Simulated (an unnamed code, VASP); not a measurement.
**GeSe: VASP beside the unnamed code**

Wanted: the spread between two codes on one cell, functional and k mesh. The structure shown is the end of the unnamed-code relaxation below.

Main program and level: unnamed code; plane waves, with VASP 6.6.1 beside it; single point at PBEsol with D3(BJ) and single point at PBEsol.

### Step 1. Set-up

The cell holds 8 atoms: 4 Ge and 4 Se. Cell: a = 3.820 Å, b = 4.380 Å, c = 23.179 Å, α = 90.0°, β = 90.0°, γ = 90.0°. It derives from GeSe. As first built, before any earlier steps moved the atoms (in the runner's words): kind sheets cut from a layered crystal; sheets 2; fields 0 to 0.4 V/Å. Vacuum lies along c.

### Step 2. The unnamed code: relaxation, PBEsol with D3(BJ)

The unnamed code runs on its default PAW (the set named soft_2) files.

This run makes the geometry at which the two programs are then compared.

The input, input.yaml:

```yaml
crystal:
  lattice:
    - [3.82, 0.0, 0.0]
    - [0.0, 4.38, 0.0]
    - [0.0, 0.0, 23.17882]
  atoms:
    - { symbol: Ge, position: [0.25, 0.106, 0.67642874] }
    - { symbol: Se, position: [0.75, 0.497, 0.663859938] }
    - { symbol: Se, position: [0.25, 0.997, 0.568895656] }
    - { symbol: Ge, position: [0.75, 0.606, 0.556326854] }
    - { symbol: Ge, position: [0.25, 0.394, 0.443673146] }
    - { symbol: Se, position: [0.75, 0.003, 0.431104344] }
    - { symbol: Se, position: [0.25, 0.503, 0.336140062] }
    - { symbol: Ge, position: [0.75, 0.894, 0.32357126] }
kpoints:
  mp_grid: { grid: [6, 6, 1] }
scf:
  occupations: { method: fermi_dirac, width: 0.02 }
  n_extra_bands: 8
hamiltonian:
  xc: pbesol
  pseudopotentials: { kind: paw }
  dispersion: d3bj
output:
  forces: true
  write_potential: true
  volumetric_format: []
relax:
  f_tol: 0.03
  max_steps: 45
```

Started as:

```bash
$ dft run input.yaml --threads 4 --pin off --max-ram 11264MiB --backend cpu --events-out ev --progress --plain --runs-dir out
```

Numbers of over 12 decimals in the logs are rounded to 6 here.

The log of the run:

```text
scf.n_extra_bands = 8 over 60 filled bands (N_el = 120.0): the run solves 68 bands
Engine: dft, x86_64-unknown-linux-gnu
Pseudopotentials: kind: paw
Pseudopotential: Ge, paw, valence charge 14, recommended cutoff 420 eV (normal), Ge.paw
Pseudopotential: Se, paw, valence charge 16, recommended cutoff 420 eV (normal), Se.paw
Functional definition: PBEsol
  exchange = pbesol_x
  correlation = pbesol_c
Crystal: 8 atoms, lattice volume = 387.819 Å³
Basis set: ecut = 420 eV, 7615 PW (Γ), exchange–correlation on 54×60×320 points (8 copies of the dense FFT grid, shifted against one another)
Bands: 68, of which v1, the nominal top of the filled ones, is band 60 counted from 1 (59 counted from 0)
Symmetry: 4 space group operations
Space group: P21/m (ITA 11), of the structure as read, at distance tolerance 7.3e-5 Å
k-points: 16 of 36
Non-local potential: Ge, projectors of the file, l = 0: 2, l = 1: 2, l = 2: 3, l = 3: 1
Non-local potential: Se, projectors of the file, l = 0: 2, l = 1: 2, l = 2: 3, l = 3: 1
PAW form: soft (Blöchl's): semilocal exchange-correlation on the pseudo side does not see the compensation charge
PAW frozen core: Ge, regenerated for the run's functional, and the local potential with it (the file was generated under x = pbe(κ = 0.804, μ = 0.219515), c = pbe(β = 0.066725))
PAW frozen core: Se, regenerated for the run's functional, and the local potential with it (the file was generated under x = pbe(κ = 0.804, μ = 0.219515), c = pbe(β = 0.066725))
PAW one-centre angular grid: Ge, 590 points (default); XC on 64 Gauss nodes
PAW one-centre angular grid: Se, 590 points (default); XC on 64 Gauss nodes
Initial density: superposition of atomic densities (neutral atoms: chi_scale 0, normalization atom), corrected by the library's trained network
Initial wavefunctions: pseudopotential atomic-orbital guess
Functional: x = pbesol(κ = 0.804, μ = 0.123457), c = pbesol(β = 0.046)
SCF iter   1: F=—  HF=-38714.288959 eV  |F-HF|=—  |Δ(HF+E_count)|=         —  Δρ=1.79e-3  dr2=2.32e-2  ethr=1.77e-3  ⟨swp⟩=7.0  Hψ=4087  notcnv=0
preconditioner: auto → Resta (q_TF=auto, 2.244 Å⁻¹)  ε∞=3.0  [insulator: Δε(μ)=0.945 eV  Ē_g=8.461 eV  σ=0.020 eV  W_gap=1.00  n_scr=76 (ndim 8)  ℏωp=11.9 eV  f_vac=0.512  D(μ)=0.00/eV (n_scr^D=0)  ε∞_Penn≈3.0  vacuum switching on, ρ_ref=5.2e-3 e/Å³]
SCF iter   2: F=—  HF=-38714.282006 eV  |F-HF|=—  |Δ(HF+E_count)|=   6.95e-3  Δρ=7.94e-4  dr2=5.88e-3  ethr=1.93e-5  ⟨swp⟩=2.8  Hψ=2310  notcnv=0  defer=45
SCF iter   3: F=—  HF=-38714.281835 eV  |F-HF|=—  |Δ(HF+E_count)|=   1.72e-4  Δρ=4.67e-4  dr2=2.19e-3  ethr=4.90e-6  ⟨swp⟩=2.0  Hψ=1289  notcnv=0  defer=45
SCF iter   4: F=—  HF=-38714.282023 eV  |F-HF|=—  |Δ(HF+E_count)|=   1.88e-4  Δρ=1.76e-4  dr2=3.38e-4  ethr=1.82e-6  ⟨swp⟩=2.0  Hψ=1229  notcnv=0  defer=45
SCF iter   5: F=—  HF=-38714.282189 eV  |F-HF|=—  |Δ(HF+E_count)|=   1.66e-4  Δρ=4.93e-5  dr2=1.87e-5  ethr=2.82e-7  ⟨swp⟩=2.0  Hψ=1265  notcnv=0  defer=45
SCF iter   6: F=-38714.282207 eV  HF=-38714.282207 eV  |F-HF|=6.84e-7  |Δ(HF+E_count)|=   1.80e-5  Δρ=2.02e-5  dr2=2.35e-6  ethr=1.56e-8  ⟨swp⟩=10.6  Hψ=10029  notcnv=0
WARN: dispersion: an atom stands within reach of a switch of its C6 between two reference coordination numbers of its element: through that C6 alone, e_disp changes by 0.025 eV or more while the distances to its neighbours run over a stretch of 0.05 Å that contains this geometry (sites counted from 0 in the run's list of atoms or, in a supercell that it derives, in that cell's: here a list of 8) — site 3 (Ge): coordination number 3.424 (about 3.20 to 3.65 with every neighbour 0.05 Å farther or nearer), switch near 3.408 between the references 3.897 (weight 0.53) and 2.919 (weight 0.47), e_disp changing by some 0.03 eV; [rest of the remark cut]
SCF 1 converged in 6 iterations: F = -38714.282207 eV  dr2 = 2.35e-6
  greatest PAW one-centre occupation: 1.000 electrons in one spin orbital (limit 2), on the Se atom at site 5 (counted from 0), in its partial waves of l = 2
[...]
SCF 5 converged in 7 iterations: F = -38714.329268 eV  dr2 = 6.12e-8
  Residual-converged pass: ⟨swp⟩=1.0  Hψ=1152  notcnv=0  max |occ|·‖R‖ = 7.0e-9 eV (tolerance 1.0e-8 eV)  dr2=6.12e-8  dr2_onsite=1.28e-8  max |Δocc| = 5.3e-22
relax step   5: F+E_penalty+E_count = -38714.32926833 eV  Δ(F+E_penalty+E_count) = -7.797e-3 eV  max|allowed force component| = 3.006e-2 eV/Å  Δτ_max = 0.0703 Å  (7 SCF iters, accepted)
SCF iter   1: F=—  HF=-38714.329786 eV  |F-HF|=—  |Δ(HF+E_count)|=         —  Δρ=4.26e-4  dr2=4.54e-4  ethr=3.76e-6  ⟨swp⟩=3.9  Hψ=2693  notcnv=0  defer=42
preconditioner: auto → Resta (q_TF=auto, 2.244 Å⁻¹)  ε∞=3.0  [insulator: Δε(μ)=0.980 eV  Ē_g=8.519 eV  σ=0.020 eV  W_gap=1.00  n_scr=76 (ndim 8)  ℏωp=11.9 eV  f_vac=0.515  D(μ)=0.00/eV (n_scr^D=0)  ε∞_Penn≈3.0  vacuum switching on, ρ_ref=5.3e-3 e/Å³]
SCF iter   2: F=—  HF=-38714.329735 eV  |F-HF|=—  |Δ(HF+E_count)|=   5.01e-5  Δρ=2.29e-4  dr2=1.29e-4  ethr=3.78e-7  ⟨swp⟩=1.0  Hψ=1280  notcnv=0  defer=42
SCF iter   3: F=—  HF=-38714.329745 eV  |F-HF|=—  |Δ(HF+E_count)|=   9.80e-6  Δρ=6.65e-5  dr2=1.64e-4  ethr=1.08e-7  ⟨swp⟩=2.0  Hψ=1257  notcnv=0  defer=42
SCF iter   4: F=—  HF=-38714.329724 eV  |F-HF|=—  |Δ(HF+E_count)|=   2.16e-5  Δρ=1.60e-5  dr2=9.39e-7  ethr=1.08e-7  ⟨swp⟩=2.0  Hψ=1195  notcnv=0  defer=42
SCF iter   5: F=—  HF=-38714.329605 eV  |F-HF|=—  |Δ(HF+E_count)|=   1.19e-4  Δρ=5.64e-6  dr2=8.54e-8  ethr=8.33e-11  ⟨swp⟩=7.7  Hψ=7656  notcnv=0
SCF iter   6: F=-38714.329605 eV  HF=-38714.329605 eV  |F-HF|=1.66e-9  |Δ(HF+E_count)|=   2.94e-8  Δρ=1.31e-6  dr2=6.55e-9  ethr=7.12e-11  ⟨swp⟩=6.1  Hψ=6862  notcnv=0
WARN: dispersion: an atom stands within reach of a switch of its C6 between two reference coordination numbers of its element: through that C6 alone, e_disp changes by 0.025 eV or more while the distances to its neighbours run over a stretch of 0.05 Å that contains this geometry (sites counted from 0 in the run's list of atoms or, in a supercell that it derives, in that cell's: here a list of 8) — site 3 (Ge): coordination number 3.420 (about 3.19 to 3.65 with every neighbour 0.05 Å farther or nearer), switch near 3.408 between the references 3.897 (weight 0.52) and 2.919 (weight 0.48), e_disp changing by some 0.03 eV; [rest of the remark cut]
SCF 6 converged in 6 iterations: F = -38714.329605 eV  dr2 = 6.55e-9
relax step   6: F+E_penalty+E_count = -38714.32960454 eV  Δ(F+E_penalty+E_count) = -3.362e-4 eV  max|allowed force component| = 3.910e-3 eV/Å  Δτ_max = 0.0160 Å  (6 SCF iters, accepted)
NSCF: frozen V_eff on 16 k-points
the band table was solved once a step of the walk had ended and its energy, with any forces and stress, was formed, with the checks that follow a solve (4605 applications of the Hamiltonian). They found nothing against the state; the energy, forces and stress were not computed again (output.eigenvalues in the input reference)
SCF converged after 6 iterations
Free energy (F): -38714.329605 eV
Harris-Foulkes:  -38714.329605 eV  (|F-HF|=1.66e-9)
Internal energy: -38714.329605 eV  (E = F + TS)
E sigma→0 (E₀):  -38714.329605 eV
Fermi energy:    2.051500 eV
--- Per-component energies (eV) ---
  E_band       = -2923.413218
  E_kinetic    = 912.185802
  E_local      = -111306.579414  (includes V_loc(G=0)·N_el)
  E_nonlocal   = -706.590891
  E_hartree    = 54586.281381
  E_xc         = -711.680361
  E_vxc        = -648.397853  (∫ρ·V_xc dr)
  E_paw        = -15368.678366  (= ΣΔE_a)
  E_vpaw       = -346.584938  (= ΣTr[D̂ρ^β])
  E_aug_tail   = -0.001215  (compensation charges beyond the density's cutoff)
  E_ewald      = 33875.033152
  E_disp       = -2.005239  (pairwise vdW)
  E_core_change = 7.705547  (= ΣΔE_core)
  E_smearing   = -0.000000  (= −TS)
  E_closure    = 0.000000  (closes the sum)
  Σ components = -38714.329605   (vs F -38714.329605, Δ=0.00e0)
--- Forces (eV/Å), atoms counted from 1 ---
  atom   1  Ge     0.00000000     0.00000816     0.00009679
  atom   2  Se     0.00000000     0.00296566     0.00095438
  atom   3  Se     0.00000000    -0.00391045    -0.00272001
  atom   4  Ge     0.00000000     0.00090147    -0.00270043
  atom   5  Ge     0.00000000    -0.00090147     0.00270043
  atom   6  Se     0.00000000     0.00391045     0.00272001
  atom   7  Se     0.00000000    -0.00296566    -0.00095438
  atom   8  Ge     0.00000000    -0.00000816    -0.00009679
  max |Σ_I F_I| component: 2.44e-19 eV/Å
--- Band table (eV; the first three rows and the last of 16) ---
  k-point 0: bands = [... 56 lower, -0.2587, 0.1075, 0.8628, 1.3331, 2.6922, 4.0510, 4.1782, 4.2583, ... 4 higher]
  k-point 1: bands = [... 56 lower, 0.1334, 0.3261, 0.6406, 1.1416, 2.7556, 4.0361, 4.2251, 4.4086, ... 4 higher]
  k-point 2: bands = [... 56 lower, 0.1544, 0.5600, 1.3204, 1.5620, 2.8835, 3.1940, 3.2808, 3.9022, ... 4 higher]
  k-point 15: bands = [... 56 lower, -0.2586, -0.2586, 0.0420, 0.0420, 4.5440, 4.5440, 4.6522, 4.6522, ... 4 higher]
--- Relaxed structure (6 steps of the walk, 5 accepted, 0 SCFs on fresh bases) ---
  F+E_penalty+E_count = -38714.32960454 eV   max|allowed force component| = 3.910e-3 eV/Å
  atoms:
    - { symbol: Ge, position: [0.25, 0.097203, 0.671509] }
    - { symbol: Se, position: [0.750000, 0.495517, 0.667135] }
    - { symbol: Se, position: [0.25, 0.998662, 0.564758] }
    - { symbol: Ge, position: [0.750000, 0.602670, 0.558837] }
    - { symbol: Ge, position: [0.25, 0.397330, 0.441163] }
    - { symbol: Se, position: [0.750000, 0.00133817, 0.435242] }
    - { symbol: Se, position: [0.25, 0.504483, 0.332865] }
    - { symbol: Ge, position: [0.750000, 0.902797, 0.328491] }
```

It took 69 s on 4 threads of Intel Xeon at 2.50GHz (Skylake/Cascade Lake), shared host; peak memory 1.1 GiB.

### Step 3. VASP: single point, PBEsol with D3(BJ)

The same cell, functional, mesh and smearing now go to VASP, with its own data sets and cutoff.

Lines of VASP's logs that name or quote its potential files are left out.

The input, INCAR:

```
SYSTEM = GeSe
PREC = Accurate
ENCUT = 410
EDIFF = 1E-06
NELM = 100
ISMEAR = -1
SIGMA = 0.02
LREAL = .FALSE.
ALGO = Normal
GGA = PS
IVDW = 12
NBANDS = 49
LORBIT = 11
LWAVE = .FALSE.
LCHARG = .FALSE.
KPAR = 2
ISIF = 0
```

The input, POSCAR:

```
GeSe
1.0
    3.8200000000      0.0000000000      0.0000000000
    0.0000000000      4.3800000000      0.0000000000
    0.0000000000      0.0000000000     23.1788200000
Ge Se
4 4
Direct
    0.2500000000      0.0972034550      0.6715086231
    0.7500000000      0.6026699838      0.5588366789
    0.2500000000      0.3973300162      0.4411633211
    0.7500000000      0.9027965450      0.3284913769
    0.7500000000      0.4955168275      0.6671354558
    0.2500000000      0.9986618350      0.5647577453
    0.7500000000      0.0013381650      0.4352422547
    0.2500000000      0.5044831725      0.3328645442
```

The input, KPOINTS:

```
Automatic mesh
0
Gamma
6 6 1
0 0 0
```

The projector-augmented-wave data sets are Ge_d and Se (PBE family, release 64).

Started as:

```bash
$ mpirun -np 2 vasp_std
```

The log of the run:

```text
[banner, memory and clock lines left out]
running    2 mpi-ranks, on    1 nodes
 distrk:  each k-point on    1 cores,    2 groups
 distr:  one band on    1 cores,    1 groups

 POSCAR found type information on POSCAR GeSe
 POSCAR found :  2 types and       8 ions
|                                                                             |
|               ----> ADVICE to this user running VASP <----                  |
|                                                                             |
|     You enforced a specific xc type in the INCAR file but a different       |
|     [... a line on the potential file left out ...]
|     I HOPE YOU KNOW WHAT YOU ARE DOING!                                     |
|                                                                             |

 LDA part: xc-table for (Slater+PW92), standard interpolation
 POSCAR, INCAR and KPOINTS ok, starting setup
 FFT: planning ... GRIDC
 FFT: planning ... GRID_SOFT
 FFT: planning ... GRID
 WAVECAR not read
 entering main loop
       N       E                     dE             d eps       ncg     rms          rms(c)
DAV:   1     0.760315097100E+03    0.76032E+03   -0.33682E+04  1997   0.216E+03
DAV:   2     0.931870738438E+02   -0.66713E+03   -0.64393E+03  1792   0.603E+02
DAV:   3    -0.289907448160E+02   -0.12218E+03   -0.11911E+03  2226   0.182E+02
DAV:   4    -0.367044802386E+02   -0.77137E+01   -0.76174E+01  1811   0.541E+01
DAV:   5    -0.370563589242E+02   -0.35188E+00   -0.35132E+00  2264   0.111E+01    0.696E+00
DAV:   6    -0.366877510651E+02    0.36861E+00   -0.64521E-01  2190   0.477E+00    0.430E+00
DAV:   7    -0.366392004379E+02    0.48551E-01   -0.30531E-01  2120   0.216E+00    0.668E-01
DAV:   8    -0.366312046831E+02    0.79958E-02   -0.33585E-02  2079   0.131E+00    0.253E-01
DAV:   9    -0.366299315785E+02    0.12731E-02   -0.57948E-03  1872   0.360E-01    0.110E-01
DAV:  10    -0.366299127553E+02    0.18823E-04   -0.47264E-04  2128   0.112E-01    0.511E-02
DAV:  11    -0.366295172188E+02    0.39554E-03   -0.62860E-04  2052   0.910E-02    0.252E-02
DAV:  12    -0.366296125439E+02   -0.95325E-04   -0.51344E-05  1831   0.289E-02    0.190E-02
DAV:  13    -0.366298009084E+02   -0.18836E-03   -0.11168E-04  1697   0.367E-02    0.796E-03
DAV:  14    -0.366298738820E+02   -0.72974E-04   -0.12589E-05  1597   0.167E-02    0.702E-03
DAV:  15    -0.366299681624E+02   -0.94280E-04   -0.39799E-05  1484   0.181E-02    0.379E-03
DAV:  16    -0.366299956787E+02   -0.27516E-04   -0.29401E-06  1452   0.963E-03    0.283E-03
DAV:  17    -0.366300973494E+02   -0.10167E-03   -0.43083E-06  1298   0.587E-03    0.177E-03
DAV:  18    -0.366301568036E+02   -0.59454E-04   -0.33737E-06  1341   0.425E-03    0.864E-04
DAV:  19    -0.366301879469E+02   -0.31143E-04   -0.23338E-06  1364   0.288E-03    0.548E-04
DAV:  20    -0.366301957858E+02   -0.78389E-05   -0.50550E-07  1237   0.147E-03    0.173E-04
DAV:  21    -0.366301975094E+02   -0.17236E-05   -0.11307E-07  1133   0.820E-04    0.929E-05
DAV:  22    -0.366301980049E+02   -0.49544E-06   -0.50287E-08  1086   0.541E-04
   1 F= -.38635103E+02 E0= -.38635103E+02  d E =-.161982E-10
```

Parts of OUTCAR (step 3):

```text
ion  position               nearest neighbor table
   1  0.250  0.097  0.672-   6 2.51   5 2.59   5 2.59
   2  0.750  0.603  0.559-   5 2.55   6 2.58   6 2.58
   3  0.250  0.397  0.441-   8 2.55   7 2.58   7 2.58
   4  0.750  0.903  0.328-   7 2.51   8 2.59   8 2.59
   5  0.750  0.496  0.667-   2 2.55   1 2.59   1 2.59
   6  0.250  0.999  0.565-   1 2.51   2 2.58   2 2.58
   7  0.750  0.001  0.435-   4 2.51   3 2.58   3 2.58
   8  0.250  0.504  0.333-   3 2.55   4 2.59   4 2.59

  LATTYP: Found a simple orthorhombic cell.
 ALAT       =     3.8200000000
 B/A-ratio  =     1.1465968586
 C/A-ratio  =     6.0677539267

 Subroutine GETGRP returns: Found  4 space group operations
 (whereof  2 operations were pure point group operations)

The static configuration has the point symmetry S_2 .
 The point group associated with its full space group is C_2h.

 Found     16 irreducible k-points:

   k-points           NKPTS =     16   k-points in BZ     NKDIM =     16   number of bands    NBANDS=     49

   dimension x,y,z NGX =    28 NGY =   30 NGZ =  160
   dimension x,y,z NGXF=    56 NGYF=   60 NGZF=  320

   ENCUT  =  410.0 eV  30.13 Ry    5.49 a.u.   6.31  7.23 38.27*2*pi/ulx,y,z

   NELECT =      80.0000    total number of electrons

 k-points in reciprocal lattice and weights: Automatic mesh
   0.00000000  0.00000000  0.00000000       0.028
   0.16666667  0.00000000  0.00000000       0.056
   0.33333333  0.00000000  0.00000000       0.056
   0.50000000  0.00000000  0.00000000       0.028
   0.00000000  0.16666667  0.00000000       0.056
   0.16666667  0.16666667  0.00000000       0.111
   0.33333333  0.16666667  0.00000000       0.111
   0.50000000  0.16666667  0.00000000       0.056
   0.00000000  0.33333333  0.00000000       0.056
[...]
0.33333333  0.50000000  0.00000000       0.056
   0.50000000  0.50000000  0.00000000       0.028

 average (electrostatic) potential at core
       1 -79.2454       2 -79.3478       3 -79.3478       4 -79.2454       5 -58.5103
       6 -58.6424       7 -58.6424       8 -58.5103

 E-fermi :  -0.0194

 k-point     1 :       0.0000    0.0000    0.0000
  band No.  band energies     occupation
    ...
     36      -2.2949      2.00000
     37      -2.2792      2.00000
     38      -1.9190      2.00000
     39      -1.1552      2.00000
     40      -0.6833      2.00000
     41       0.6647      0.00000
     42       2.0243      0.00000
     43       2.1461      0.00000
     44       2.2263      0.00000
     45       2.7547      0.00000
    ...

 k-point     2 :       0.1667    0.0000    0.0000
  band No.  band energies     occupation
    ...
     36      -2.4545      2.00000
     37      -2.0993      2.00000
     38      -1.7647      2.00000
     39      -1.0790      2.00000
     40      -0.8362      2.00000
     41       0.8259      0.00000
     42       1.8008      0.00000
     43       2.2406      0.00000
     44       2.4166      0.00000
     45       2.7997      0.00000
    ...

 k-point     3 :       0.3333    0.0000    0.0000
  band No.  band energies     occupation
    ...
     36      -2.4885      2.00000
     37      -1.9050      2.00000
     38      -1.6502      2.00000
     39      -1.2412      2.00000
     40      -1.1964      2.00000
     41       0.5170      0.00000
     42       0.8252      0.00000
     43       1.3472      0.00000
     44       1.4837      0.00000
     45       1.7894      0.00000
    ...

 Edisp (eV)   -2.00491

  energy-cutoff  :      410.00
  volume of cell :      387.82
      direct lattice vectors                 reciprocal lattice vectors
     3.820000000  0.000000000  0.000000000     0.261780105  0.000000000  0.000000000
     0.000000000  4.380000000  0.000000000     0.000000000  0.228310502  0.000000000
     0.000000000  0.000000000 23.178820000     0.000000000  0.000000000  0.043142835

 POSITION                                       TOTAL-FORCE (eV/Angst)
 -----------------------------------------------------------------------------------
      0.95500      0.42575     15.56478         0.000000     -0.013368      0.016309
      2.86500      2.63969     12.95317         0.000000     -0.010926     -0.020240
      0.95500      1.74031     10.22565         0.000000      0.010926      0.020240
      2.86500      3.95425      7.61404         0.000000      0.013368     -0.016309
      2.86500      2.17036     15.46341         0.000000      0.015748      0.014954
      0.95500      4.37414     13.09042         0.000000      0.008546     -0.016659
      2.86500      0.00586     10.08840         0.000000     -0.008546      0.016659
      0.95500      2.20964      7.71541         0.000000     -0.015748     -0.014954
 -----------------------------------------------------------------------------------
    total drift:                                0.000000     -0.000000     -0.000000

  FREE ENERGIE OF THE ION-ELECTRON SYSTEM (eV)
  ---------------------------------------------------
  free  energy   TOTEN  =       -38.6351031706 eV

  energy  without entropy=      -38.6351031706  energy(sigma->0) =      -38.63510317

 total charge
# of ion       s       p       d       tot
------------------------------------------
    1        1.315   0.821  10.023  12.159
    2        1.308   0.811  10.027  12.146
    3        1.308   0.811  10.027  12.146
    4        1.315   0.821  10.023  12.159
    5        1.476   2.304   0.033   3.814
    6        1.477   2.306   0.039   3.822
    7        1.477   2.306   0.039   3.822
    8        1.476   2.304   0.033   3.814
--------------------------------------------------
tot         11.152  12.483  40.245  63.880

[... 3 further parts left out ...]
```

### Step 4. Differences

Known differences besides the potentials themselves: the data sets hold 120 valence electrons in the unnamed code (default PAW (the set named soft_2) files) and 80 in VASP; the cutoff is 420 eV in the unnamed code and 410 eV in VASP; the unnamed code makes its cores anew for this functional, VASP keeps those of its PBE data sets; VASP leaves aspherical gradient terms in its spheres out (LASPH is not set), the unnamed code keeps them. Total energies have different zeros and are not compared.

Compared:

```tsv
quantity	unnamed code	VASP	difference
gap on the k mesh (eV)	0.979	0.974	+0.005
```

At this near-relaxed geometry the largest component of a force difference is 18 meV/Å. A gap on the mesh is an upper bound, since the band edges may lie between its points.

(Continued in part 2 of 2.)

[Lines on the potential files, build, host, timing and source positions are cut from VASP's logs without a mark.]

[Logs are printed without paths, hosts, clocks, repeated set-up lines and the standing remarks that a program may print on its own settings, such as how far it seeks lower states.]

[Hosts, paths, dates, database ids (printed as entryN), source tags and the programs' standing remarks are cut or masked in the printed files.]
